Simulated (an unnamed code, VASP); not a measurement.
## CdCl2 in two plane-wave programs

Aim: how closely do two programs agree when they are given the same cell, functional and k mesh? The cell is taken from a series of VASP runs on this material, whose earlier steps may have relaxed, scaled or displaced it; both programs get it as it stands.

Main program and level: unnamed code; plane waves, with VASP 6.6.1 beside it; band structure at LDA, single point at LDA and band structure at LDA, spin-orbit coupling.

### Step 1. Starting point

It takes space group P-1 (No. 2, triclinic). Conventional cell: a = 3.858 Å, b = 3.858 Å, c = 6.217 Å, α = 83.27°, β = 84.05°, γ = 60.22°. Cd has 6 Cl at 2.62 Å nearest. Nearest to Cl lie 3 Cd at 2.62 Å. Farther neighbours and most contacts between anions are not listed.

Structure file:

```cif
data_structure
_symmetry_space_group_name_H-M 'P-1'
_symmetry_Int_Tables_number 2
_cell_length_a 3.8576
_cell_length_b 3.8579
_cell_length_c 6.2169
_cell_angle_alpha 83.265
_cell_angle_beta 84.048
_cell_angle_gamma 60.219
_cell_volume 79.64
loop_
_atom_site_label
_atom_site_type_symbol
_atom_site_symmetry_multiplicity
_atom_site_Wyckoff_symbol
_atom_site_fract_x
_atom_site_fract_y
_atom_site_fract_z
_atom_site_occupancy
Cd1 Cd 1 e 0.50000 0.50000 0.00000 1
Cl1 Cl 2 i 0.81198 0.80195 0.22412 1
```

### Step 2. VASP: band structure, LDA

Levels along a path test the potential and the projectors away from the mesh points.

Lines of VASP's logs that name or quote its potential files are left out.

The input, INCAR:

```
SYSTEM = CdCl2
PREC = Accurate
ENCUT = 400
EDIFF = 1E-06
NELM = 100
ISMEAR = 0
SIGMA = 0.02
LREAL = .FALSE.
ALGO = Normal
GGA = CA
NBANDS = 26
LORBIT = 11
LWAVE = .FALSE.
LCHARG = .FALSE.
KPAR = 4
ISIF = 2
```

The input, POSCAR:

```
CdCl2
1.0
    3.8576180000      0.0000000000      0.0000000000
    1.9161800000      3.3483750000      0.0000000000
    0.6446740000      0.4710960000      6.1654530000
Cd Cl
1 2
Direct
    0.5000000000      0.5000000000      0.0000000000
    0.8119801272      0.8019492621      0.2241240807
    0.1880198728      0.1980507379      0.7758759193
```

The input, KPOINTS:

```
Automatic mesh
0
Gamma
12 12 6
0 0 0
```

The input, KPOINTS_OPT:

```
Line mode
24
Line-mode
Reciprocal
  0.00000000   0.00000000   0.50000000 X
  0.00000000   0.00000000   0.00000000 GAMMA

  0.00000000   0.00000000   0.00000000 GAMMA
  0.50000000   0.00000000   0.00000000 Y

  0.50000000   0.00000000   0.50000000 L
  0.00000000   0.00000000   0.00000000 GAMMA

  0.00000000   0.00000000   0.00000000 GAMMA
  0.00000000   0.50000000   0.00000000 Z

  0.00000000   0.50000000   0.50000000 N
  0.00000000   0.00000000   0.00000000 GAMMA

  0.00000000   0.00000000   0.00000000 GAMMA
  0.50000000   0.50000000   0.00000000 M

  0.50000000   0.50000000   0.50000000 R
  0.00000000   0.00000000   0.00000000 GAMMA
```

Potentials, in the order of the species: Cd and Cl (LDA family, release 64).

On the command line:

```bash
$ mpirun -np 4 vasp_std
```

Numbers of over 12 decimals in the logs are rounded to 6 here.

Log:

```text
[banner, memory and clock lines left out]
running    4 mpi-ranks, on    1 nodes
 distrk:  each k-point on    1 cores,    4 groups
 distr:  one band on    1 cores,    1 groups

 POSCAR found type information on POSCAR CdCl
 POSCAR found :  2 types and       3 ions
 LDA part: xc-table for (Slater(with rela. corr.)+CA(PZ))
 , standard interpolation
 POSCAR, INCAR and KPOINTS ok, starting setup
 FFT: planning ... GRIDC
 FFT: planning ... GRID_SOFT
 FFT: planning ... GRID
 WAVECAR not read
 entering main loop
       N       E                     dE             d eps       ncg     rms          rms(c)
DAV:   1     0.155471130204E+03    0.15547E+03   -0.10489E+04 22736   0.729E+02
DAV:   2    -0.815780024943E+00   -0.15629E+03   -0.14899E+03 27416   0.214E+02
DAV:   3    -0.971177965556E+01   -0.88960E+01   -0.88552E+01 27960   0.525E+01
DAV:   4    -0.978991475471E+01   -0.78135E-01   -0.78112E-01 28032   0.501E+00
DAV:   5    -0.979109365975E+01   -0.11789E-02   -0.11788E-02 28466   0.610E-01    0.861E+00
DAV:   6    -0.925353075613E+01    0.53756E+00   -0.64625E-01 26946   0.986E+00    0.697E+00
DAV:   7    -0.920084173823E+01    0.52689E-01   -0.21956E-01 27794   0.292E+00    0.308E+00
DAV:   8    -0.919435763753E+01    0.64841E-02   -0.49230E-02 27504   0.197E+00    0.525E-01
DAV:   9    -0.919378222096E+01    0.57542E-03   -0.44107E-03 28056   0.767E-01    0.215E-01
DAV:  10    -0.919373822026E+01    0.44001E-04   -0.37064E-04 27292   0.128E-01    0.424E-02
DAV:  11    -0.919373403804E+01    0.41822E-05   -0.11175E-04 27776   0.987E-02    0.292E-02
DAV:  12    -0.919373438083E+01   -0.34279E-06   -0.13122E-05 26908   0.243E-02    0.798E-03
DAV:  13    -0.919373457845E+01   -0.19762E-06   -0.16806E-06 26020   0.119E-02
   1 F= -.91937346E+01 E0= -.91937346E+01  d E =-.218067E-32
 Start KPOINTS_OPT (optional k-point list driver)
k-point batch [1-168\168]
       N       E                     dE             ncg
DAV:   1     0.133111386197E+05   -0.54830E+05     8792
DAV:   2    -0.131130992188E+05   -0.26424E+05    10492
DAV:   3    -0.146341173150E+05   -0.15210E+04    10540
DAV:   4    -0.146477592370E+05   -0.13642E+02    10844
DAV:   5    -0.146479636935E+05   -0.20446E+00    10794
DAV:   6    -0.146479678563E+05   -0.41627E-02    10794
DAV:   7    -0.146479679533E+05   -0.96998E-04    10726
DAV:   8    -0.146479679553E+05   -0.20400E-05     8208
DAV:   9    -0.146479679556E+05   -0.31486E-06     6874
```

From OUTCAR (step 2):

```text
ion  position               nearest neighbor table
   1  0.500  0.500  0.000-   2 2.62   3 2.62   3 2.62   2 2.62   2 2.62   3 2.62
   2  0.812  0.802  0.224-   1 2.62   1 2.62   1 2.62
   3  0.188  0.198  0.776-   1 2.62   1 2.62   1 2.62

  LATTYP: Found a triclinic cell.
 ALAT       =     3.8578959205
 B/A-ratio  =     2.4168050956
 C/A-ratio  =     4.4220188651
 COS(alpha) =     0.0009748485
 COS(beta)  =     0.6500702046
 COS(gamma) =     0.7493429965

 Subroutine GETGRP returns: Found  2 space group operations
 (whereof  2 operations were pure point group operations)

The static configuration has the point symmetry S_2 .

 Found    436 irreducible k-points:

   k-points           NKPTS =    436   k-points in BZ     NKDIM =    436   number of bands    NBANDS=     26

   dimension x,y,z NGX =    28 NGY =   28 NGZ =   42
   dimension x,y,z NGXF=    56 NGYF=   56 NGZF=   84

   ENCUT  =  400.0 eV  29.40 Ry    5.42 a.u.   6.29  6.29 10.14*2*pi/ulx,y,z

   NELECT =      26.0000    total number of electrons

 k-points in reciprocal lattice and weights: Automatic mesh
   0.00000000  0.00000000  0.00000000       0.001
   0.08333333  0.00000000 -0.00000000       0.002
   0.16666667  0.00000000 -0.00000000       0.002
   0.25000000 -0.00000000 -0.00000000       0.002
   0.33333333  0.00000000 -0.00000000       0.002
   0.41666667 -0.00000000 -0.00000000       0.002
   0.50000000 -0.00000000 -0.00000000       0.001
   0.00000000  0.08333333  0.00000000       0.002
   0.08333333  0.08333333 -0.00000000       0.002
[...]
0.41666667  0.50000000  0.50000000       0.002
   0.50000000  0.50000000  0.50000000       0.001

 average (electrostatic) potential at core
       1 -41.0166       2 -98.4858       3 -98.4858

 E-fermi :  -0.8490

 k-point     1 :       0.0000    0.0000    0.0000
  band No.  band energies     occupation
    ...
      9      -1.7172      2.00000
     10      -1.6746      2.00000
     11      -1.2704      2.00000
     12      -1.1450      2.00000
     13      -1.0785      2.00000
     14       2.3892      0.00000
     15       4.9351      0.00000
     16       7.9030      0.00000
     17       7.9984      0.00000
     18       8.8266      0.00000
    ...

 k-point     2 :       0.0833    0.0000   -0.0000
  band No.  band energies     occupation
    ...
      9      -1.9168      2.00000
     10      -1.7686      2.00000
     11      -1.3178      2.00000
     12      -1.2195      2.00000
     13      -1.0914      2.00000
     14       2.6445      0.00000
     15       5.1872      0.00000
     16       7.4424      0.00000
     17       8.0854      0.00000
     18       9.1133      0.00000
    ...

 k-point     3 :       0.1667    0.0000   -0.0000
  band No.  band energies     occupation
    ...
      9      -2.3958      2.00000
     10      -1.9475      2.00000
     11      -1.6716      2.00000
     12      -1.2278      2.00000
     13      -1.0897      2.00000
     14       3.2286      0.00000
     15       5.7566      0.00000
     16       6.8382      0.00000
     17       8.3732      0.00000
     18       9.2417      0.00000
    ...

  Total       -1.0935312     -1.1278649     -0.5418551      0.0257521     -0.0007616      0.0005123
  in kB      -22.0000399    -22.6907774    -10.9012280      0.5180902     -0.0153213      0.0103064
  external PRESSURE =     -18.5306818 kB  Pullay stress =       0.0000000 kB

  energy-cutoff  :      400.00
  volume of cell :       79.64
      direct lattice vectors                 reciprocal lattice vectors
     3.857618000  0.000000000  0.000000000     0.259227326 -0.148348443 -0.015770254
     1.916180000  3.348375000  0.000000000     0.000000000  0.298652331 -0.022819721
     0.644674000  0.471096000  6.165453000     0.000000000  0.000000000  0.162194084

 POSITION                                       TOTAL-FORCE (eV/Angst)
 -----------------------------------------------------------------------------------
      2.88690      1.67419      0.00000        -0.000000     -0.000000      0.000000
      4.81348      2.79081      1.38183        -0.002151      0.002321     -0.001742
      1.60500      1.02866      4.78363         0.002151     -0.002321      0.001742
 -----------------------------------------------------------------------------------
    total drift:                                0.000000      0.000000      0.000000

  FREE ENERGIE OF THE ION-ELECTRON SYSTEM (eV)
  ---------------------------------------------------
  free  energy   TOTEN  =        -9.1937345785 eV

  energy  without entropy=       -9.1937345785  energy(sigma->0) =       -9.19373458

 total charge
# of ion       s       p       d       tot
------------------------------------------
    1        0.349   0.258   9.606  10.213
    2        1.599   3.477   0.000   5.077
    3        1.599   3.477   0.000   5.077
--------------------------------------------------
tot          3.548   7.213   9.606  20.367

[... 3 further parts left out ...]
```

The run ends at a pressure of -1.85 GPa, with forces up to 0.0036 eV/Å.

### Step 3. The unnamed code: band structure, LDA

The unnamed code runs on its default PAW (the set named soft_2) files.

The same cell, functional (in two slightly different forms), mesh and smearing now go to the unnamed code, which takes its cutoff from its data sets.

The input, input.yaml:

```yaml
crystal:
  lattice:
    - [3.857618, 0.0, 0.0]
    - [1.91618, 3.348375, 0.0]
    - [0.644674, 0.471096, 6.165453]
  atoms:
    - { symbol: Cd, position: [0.5, 0.5, 0.0] }
    - { symbol: Cl, position: [0.8119801272, 0.8019492621, 0.2241240807] }
    - { symbol: Cl, position: [0.1880198728, 0.1980507379, 0.7758759193] }
hamiltonian:
  xc: lda
  pseudopotentials: { kind: paw }
kpoints:
  mp_grid: { grid: [12, 12, 6] }
  band_path:
    path:
      - [0.0, 0.0, 0.5]
      - [0.0, 0.0, 0.3913]
      - [0.0, 0.0, 0.26087]
      - [0.0, 0.0, 0.13043]
      - [0.0, 0.0, 0.0]
      - [0.08696, 0.0, 0.0]
      - [0.21739, 0.0, 0.0]
      - [0.34783, 0.0, 0.0]
      - [0.47826, 0.0, 0.0]
      - [0.43478, 0.0, 0.43478]
      - [0.30435, 0.0, 0.30435]
      - [0.17391, 0.0, 0.17391]
      - [0.04348, 0.0, 0.04348]
      - [0.0, 0.04348, 0.0]
      - [0.0, 0.17391, 0.0]
      - [0.0, 0.30435, 0.0]
      - [0.0, 0.43478, 0.0]
      - [0.0, 0.47826, 0.47826]
      - [0.0, 0.34783, 0.34783]
      - [0.0, 0.21739, 0.21739]
      - [0.0, 0.08696, 0.08696]
      - [0.0, 0.0, 0.0]
      - [0.13043, 0.13043, 0.0]
      - [0.26087, 0.26087, 0.0]
      - [0.3913, 0.3913, 0.0]
      - [0.5, 0.5, 0.0]
      - [0.3913, 0.3913, 0.3913]
      - [0.26087, 0.26087, 0.26087]
      - [0.13043, 0.13043, 0.13043]
      - [0.0, 0.0, 0.0]
    npoints: 1
scf:
  occupations: { method: gaussian, width: 0.02 }
  n_extra_bands: 7
output:
  forces: true
  stress: true
  eigenvalues: true
  write_density: true
  write_potential: true
  elf: true
  volumetric_format: npy
```

On the command line:

```bash
$ dft run input.yaml --threads 2 --pin off --max-ram 4608MiB --backend cpu --events-out ev --progress --plain --runs-dir out
```

Log:

```text
scf.n_extra_bands = 7 over 17 filled bands (N_el = 34.0): the run solves 24 bands
Engine: dft, aarch64-unknown-linux-gnu
Pseudopotentials: kind: paw
Pseudopotential: Cd, paw, valence charge 20, recommended cutoff 420 eV (normal), Cd.paw
Pseudopotential: Cl, paw, valence charge 7, recommended cutoff 420 eV (normal), Cl.paw
Functional definition: SPW92
  exchange = slater_x
  correlation = pw_c
Crystal: 3 atoms, lattice volume = 79.638 Å³
Basis set: ecut = 420 eV, 1573 PW (Γ)
Bands: 24, of which v1, the nominal top of the filled ones, is band 17 counted from 1 (16 counted from 0)
Symmetry: 2 space group operations
Space group: P-1 (ITA 2), of the structure as read, at distance tolerance 4.3e-5 Å
k-points: 436 of 864
Non-local potential: Cd, projectors of the file, l = 0: 3, l = 1: 2, l = 2: 2, l = 3: 1
Non-local potential: Cl, projectors of the file, l = 0: 2, l = 1: 2, l = 2: 2
PAW form: soft (Blöchl's): semilocal exchange-correlation on the pseudo side does not see the compensation charge
PAW frozen core: Cd, regenerated for the run's functional, and the local potential with it (the file was generated under x = pbe(κ = 0.804, μ = 0.219515), c = pbe(β = 0.066725))
PAW frozen core: Cl, regenerated for the run's functional, and the local potential with it (the file was generated under x = pbe(κ = 0.804, μ = 0.219515), c = pbe(β = 0.066725))
PAW one-centre angular grid: Cd, 590 points (default); XC on 64 Gauss nodes
PAW one-centre angular grid: Cl, 110 points (default); XC on 64 Gauss nodes
Initial density: superposition of atomic densities (neutral atoms: chi_scale 0, normalization atom), corrected by the library's trained network
Initial wavefunctions: pseudopotential atomic-orbital guess
Functional: x = slater, c = lda
SCF iter   1: F=—  HF=-10209.167436 eV  |F-HF|=—  |Δ(HF+E_count)|=         —  Δρ=8.25e-3  dr2=4.89e-2  ethr=1.77e-3  ⟨swp⟩=6.2  Hψ=49313  notcnv=0  defer=6
preconditioner: auto → Resta (q_TF=auto, 2.367 Å⁻¹)  ε∞=3.4  [insulator: Δε(μ)=3.298 eV  Ē_g=13.747 eV  σ=0.020 eV  W_gap=1.00  n_scr=22 (ndim 8)  ℏωp=21.2 eV  f_vac=0.202  D(μ)=0.00/eV (n_scr^D=0)  ε∞_Penn≈3.4]
SCF iter   2: F=—  HF=-10209.153004 eV  |F-HF|=—  |Δ(HF+E_count)|=   1.44e-2  Δρ=3.46e-3  dr2=7.87e-3  ethr=1.44e-4  ⟨swp⟩=3.0  Hψ=21096  notcnv=0  defer=702
SCF iter   3: F=—  HF=-10209.150760 eV  |F-HF|=—  |Δ(HF+E_count)|=   2.24e-3  Δρ=9.09e-4  dr2=4.39e-4  ethr=2.31e-5  ⟨swp⟩=2.6  Hψ=15969  notcnv=0  defer=703
SCF iter   4: F=—  HF=-10209.150701 eV  |F-HF|=—  |Δ(HF+E_count)|=   5.96e-5  Δρ=2.23e-4  dr2=4.37e-5  ethr=1.29e-6  ⟨swp⟩=2.8  Hψ=16355  notcnv=0  defer=703
SCF iter   5: F=—  HF=-10209.150684 eV  |F-HF|=—  |Δ(HF+E_count)|=   1.60e-5  Δρ=6.14e-5  dr2=3.77e-6  ethr=1.29e-7  ⟨swp⟩=2.5  Hψ=16705  notcnv=0  defer=703
SCF iter   6: F=—  HF=-10209.150687 eV  |F-HF|=—  |Δ(HF+E_count)|=   2.63e-6  Δρ=9.56e-6  dr2=1.60e-7  ethr=1.11e-8  ⟨swp⟩=2.0  Hψ=12348  notcnv=0  defer=703
SCF iter   7: F=-10209.150687 eV  HF=-10209.150687 eV  |F-HF|=3.51e-10  |Δ(HF+E_count)|=   7.89e-8  Δρ=2.94e-6  dr2=8.72e-9  ethr=2.94e-10  ⟨swp⟩=12.9  Hψ=63847  notcnv=0
SCF 1 converged in 7 iterations: F = -10209.150687 eV  dr2 = 8.72e-9
  greatest PAW one-centre occupation: 1.000 electrons in one spin orbital (limit 2), on the Cd atom at site 0 (counted from 0), in its partial waves of l = 0
NSCF: frozen V_eff on 30 k-points
SCF converged after 7 iterations
Free energy (F): -10209.150687 eV
Harris-Foulkes:  -10209.150687 eV  (|F-HF|=3.51e-10)
Internal energy: -10209.150687 eV  (E = F + TS)
E sigma→0 (E₀):  -10209.150687 eV
Fermi energy:    4.551752 eV
--- Per-component energies (eV) ---
  E_band       = -600.259858
  E_kinetic    = 825.946137
  E_local      = -5412.048746  (includes V_loc(G=0)·N_el)
  E_nonlocal   = 103.242458
  E_hartree    = 2442.518369
  E_xc         = -385.719189
  E_vxc        = -462.159575  (∫ρ·V_xc dr)
  E_paw        = -5199.404156  (= ΣΔE_a)
  E_vpaw       = -540.276746  (= ΣTr[D̂ρ^β])
  E_aug_tail   = 0.000210  (compensation charges beyond the density's cutoff)
  E_ewald      = -2584.833323
  E_core_change = 1.147552  (= ΣΔE_core)
  E_smearing   = -0.000000  (= −TS)
  E_closure    = -0.000000  (closes the sum)
  Σ components = -10209.150687   (vs F -10209.150687, Δ=0.00e0)
--- Forces (eV/Å), atoms counted from 1 ---
  atom   1  Cd     0.00000000     0.00000000     0.00000000
  atom   2  Cl    -0.00243822     0.00201561    -0.05622348
  atom   3  Cl     0.00243822    -0.00201561     0.05622348
  max |Σ_I F_I| component: 0.00e0 eV/Å
--- Stress (GPa, compression-positive) ---
       -2.300840       0.051417      -0.001974
        0.051417      -2.368062      -0.003626
       -0.001974      -0.003626      -1.077914
  P = ⅓ Tr σ = -1.9156 GPa (-19.156 kbar)
--- Band table (eV; the first three rows and the last of 436) ---
  k-point 0: bands = [... 13 lower, 2.1866, 2.5913, 2.7272, 2.7936, 6.2436, 8.7862, 11.7055, 11.8005, ... 3 higher]
  k-point 1: bands = [... 13 lower, 2.1623, 2.3972, 2.7541, 2.7889, 6.4555, 8.7700, 11.7052, 11.7699, ... 3 higher]
  k-point 2: bands = [... 13 lower, 2.1189, 2.1620, 2.7786, 2.8019, 6.8836, 8.7067, 11.7066, 11.7256, ... 3 higher]
  k-point 435: bands = [... 13 lower, 1.2507, 1.7519, 2.4624, 2.6840, 7.5664, 9.8579, 11.7564, 12.5808, ... 3 higher]
```

Wall time 26 s (2 threads of Arm Neoverse V1, shared host); peak memory 0.78 GiB; 52 s of CPU time.

In the SCF lines HF is the Harris–Foulkes energy and dr2 the Hartree energy of the density residual, in eV; the loop may stop once dr2 is under the threshold and the program's other checks hold. Hψ counts applications of the Hamiltonian.

### Step 4. Differences

Known differences besides the potentials themselves: the two LDA forms differ slightly; the data sets hold 34 valence electrons in the unnamed code (default PAW (the set named soft_2) files) and 26 in VASP; the cutoff is 420 eV in the unnamed code and 400 eV in VASP; VASP's log shows a relativistic correction to its local exchange, the unnamed code's none. Total energies have different zeros and are not compared.

The two programs side by side:

| quantity | unnamed code | VASP | difference |
| --- | --- | --- | --- |
| pressure (GPa) | -1.92 | -1.85 | -0.06 |
| gap over the path points (eV) | 3.409 | 3.428 | -0.018 |

Levels at points of the path, from each program's valence-band top (eV; 4 filled, then empty):

| k (reciprocal lattice) | unnamed code | VASP |
| --- | --- | --- |
| 0.000 0.000 0.500 | -0.73 -0.67 -0.06 -0.01 4.28 5.82 8.87 | -0.72 -0.66 -0.06 -0.01 4.30 5.83 8.94 |
| 0.000 0.000 0.391 | -0.73 -0.67 -0.06 -0.02 4.17 5.84 8.87 | -0.71 -0.66 -0.06 -0.02 4.19 5.86 8.94 |
| 0.000 0.000 0.261 | -0.68 -0.66 -0.05 -0.05 3.86 5.91 8.87 | -0.67 -0.65 -0.05 -0.05 3.88 5.92 8.94 |
| 0.000 0.000 0.130 | -0.66 -0.37 -0.09 -0.04 3.54 5.94 8.87 | -0.65 -0.36 -0.09 -0.04 3.56 5.96 8.94 |
| 0.000 0.000 0.000 | -0.65 -0.24 -0.11 -0.04 3.41 5.95 8.87 | -0.64 -0.23 -0.11 -0.04 3.43 5.97 8.94 |
| 0.087 0.000 0.000 | -0.75 -0.29 -0.19 -0.06 3.69 6.22 8.40 | -0.74 -0.29 -0.18 -0.05 3.70 6.25 8.45 |
| 0.217 0.000 0.000 | -1.06 -0.91 -0.19 -0.05 4.61 6.94 7.87 | -1.05 -0.90 -0.19 -0.05 4.63 6.96 7.90 |
| 0.348 0.000 0.000 | -1.44 -1.38 -0.23 -0.04 4.96 6.91 8.90 | -1.43 -1.37 -0.22 -0.04 4.99 6.94 8.94 |
| 0.478 0.000 0.000 | -1.62 -1.46 -0.28 -0.04 4.84 6.98 9.01 | -1.62 -1.46 -0.28 -0.04 4.87 7.02 9.05 |
| 0.435 0.000 0.435 | -1.56 -1.10 -0.15 -0.05 4.66 6.64 9.24 | -1.55 -1.10 -0.15 -0.05 4.68 6.67 9.32 |

At this near-relaxed geometry the largest component of a force difference is 54 meV/Å. Among the levels compared at these points, filled levels agree within 11 meV and empty ones within 71 meV.

### Step 5. What the set-up changes

Further runs change the set-up of one program: the unnamed code's method, potentials or start, or VASP's data sets, cutoff or form of LDA. The table gives the unnamed code less VASP for each quantity, since a change that brings one quantity closer may part another.

| run | r.m.s. force difference (meV/Å) | pressure (GPa) | gap over the path points (eV) |
| --- | --- | --- | --- |
| as above | 26 | -0.063 | -0.018 |
| cores kept as stored | 24 | -0.042 | -0.015 |
| unnamed code's larger PAW set (cutoff 900 eV) | 25 | -0.056 | -0.018 |

Wall times of the further runs, in the table's order: the unnamed code 22 s and the unnamed code 89 s, on 2 threads of Arm Neoverse V1, shared host.

(Continued in part 2 of 2.)

[Lines on the potential files, build, host, timing and source positions are cut from VASP's logs without a mark.]

[Logs are printed without paths, hosts, clocks, repeated set-up lines and the standing remarks that a program may print on its own settings, such as how far it seeks lower states.]

[Hosts, paths, dates, database ids (printed as entryN), source tags and the programs' standing remarks are cut or masked in the printed files.]
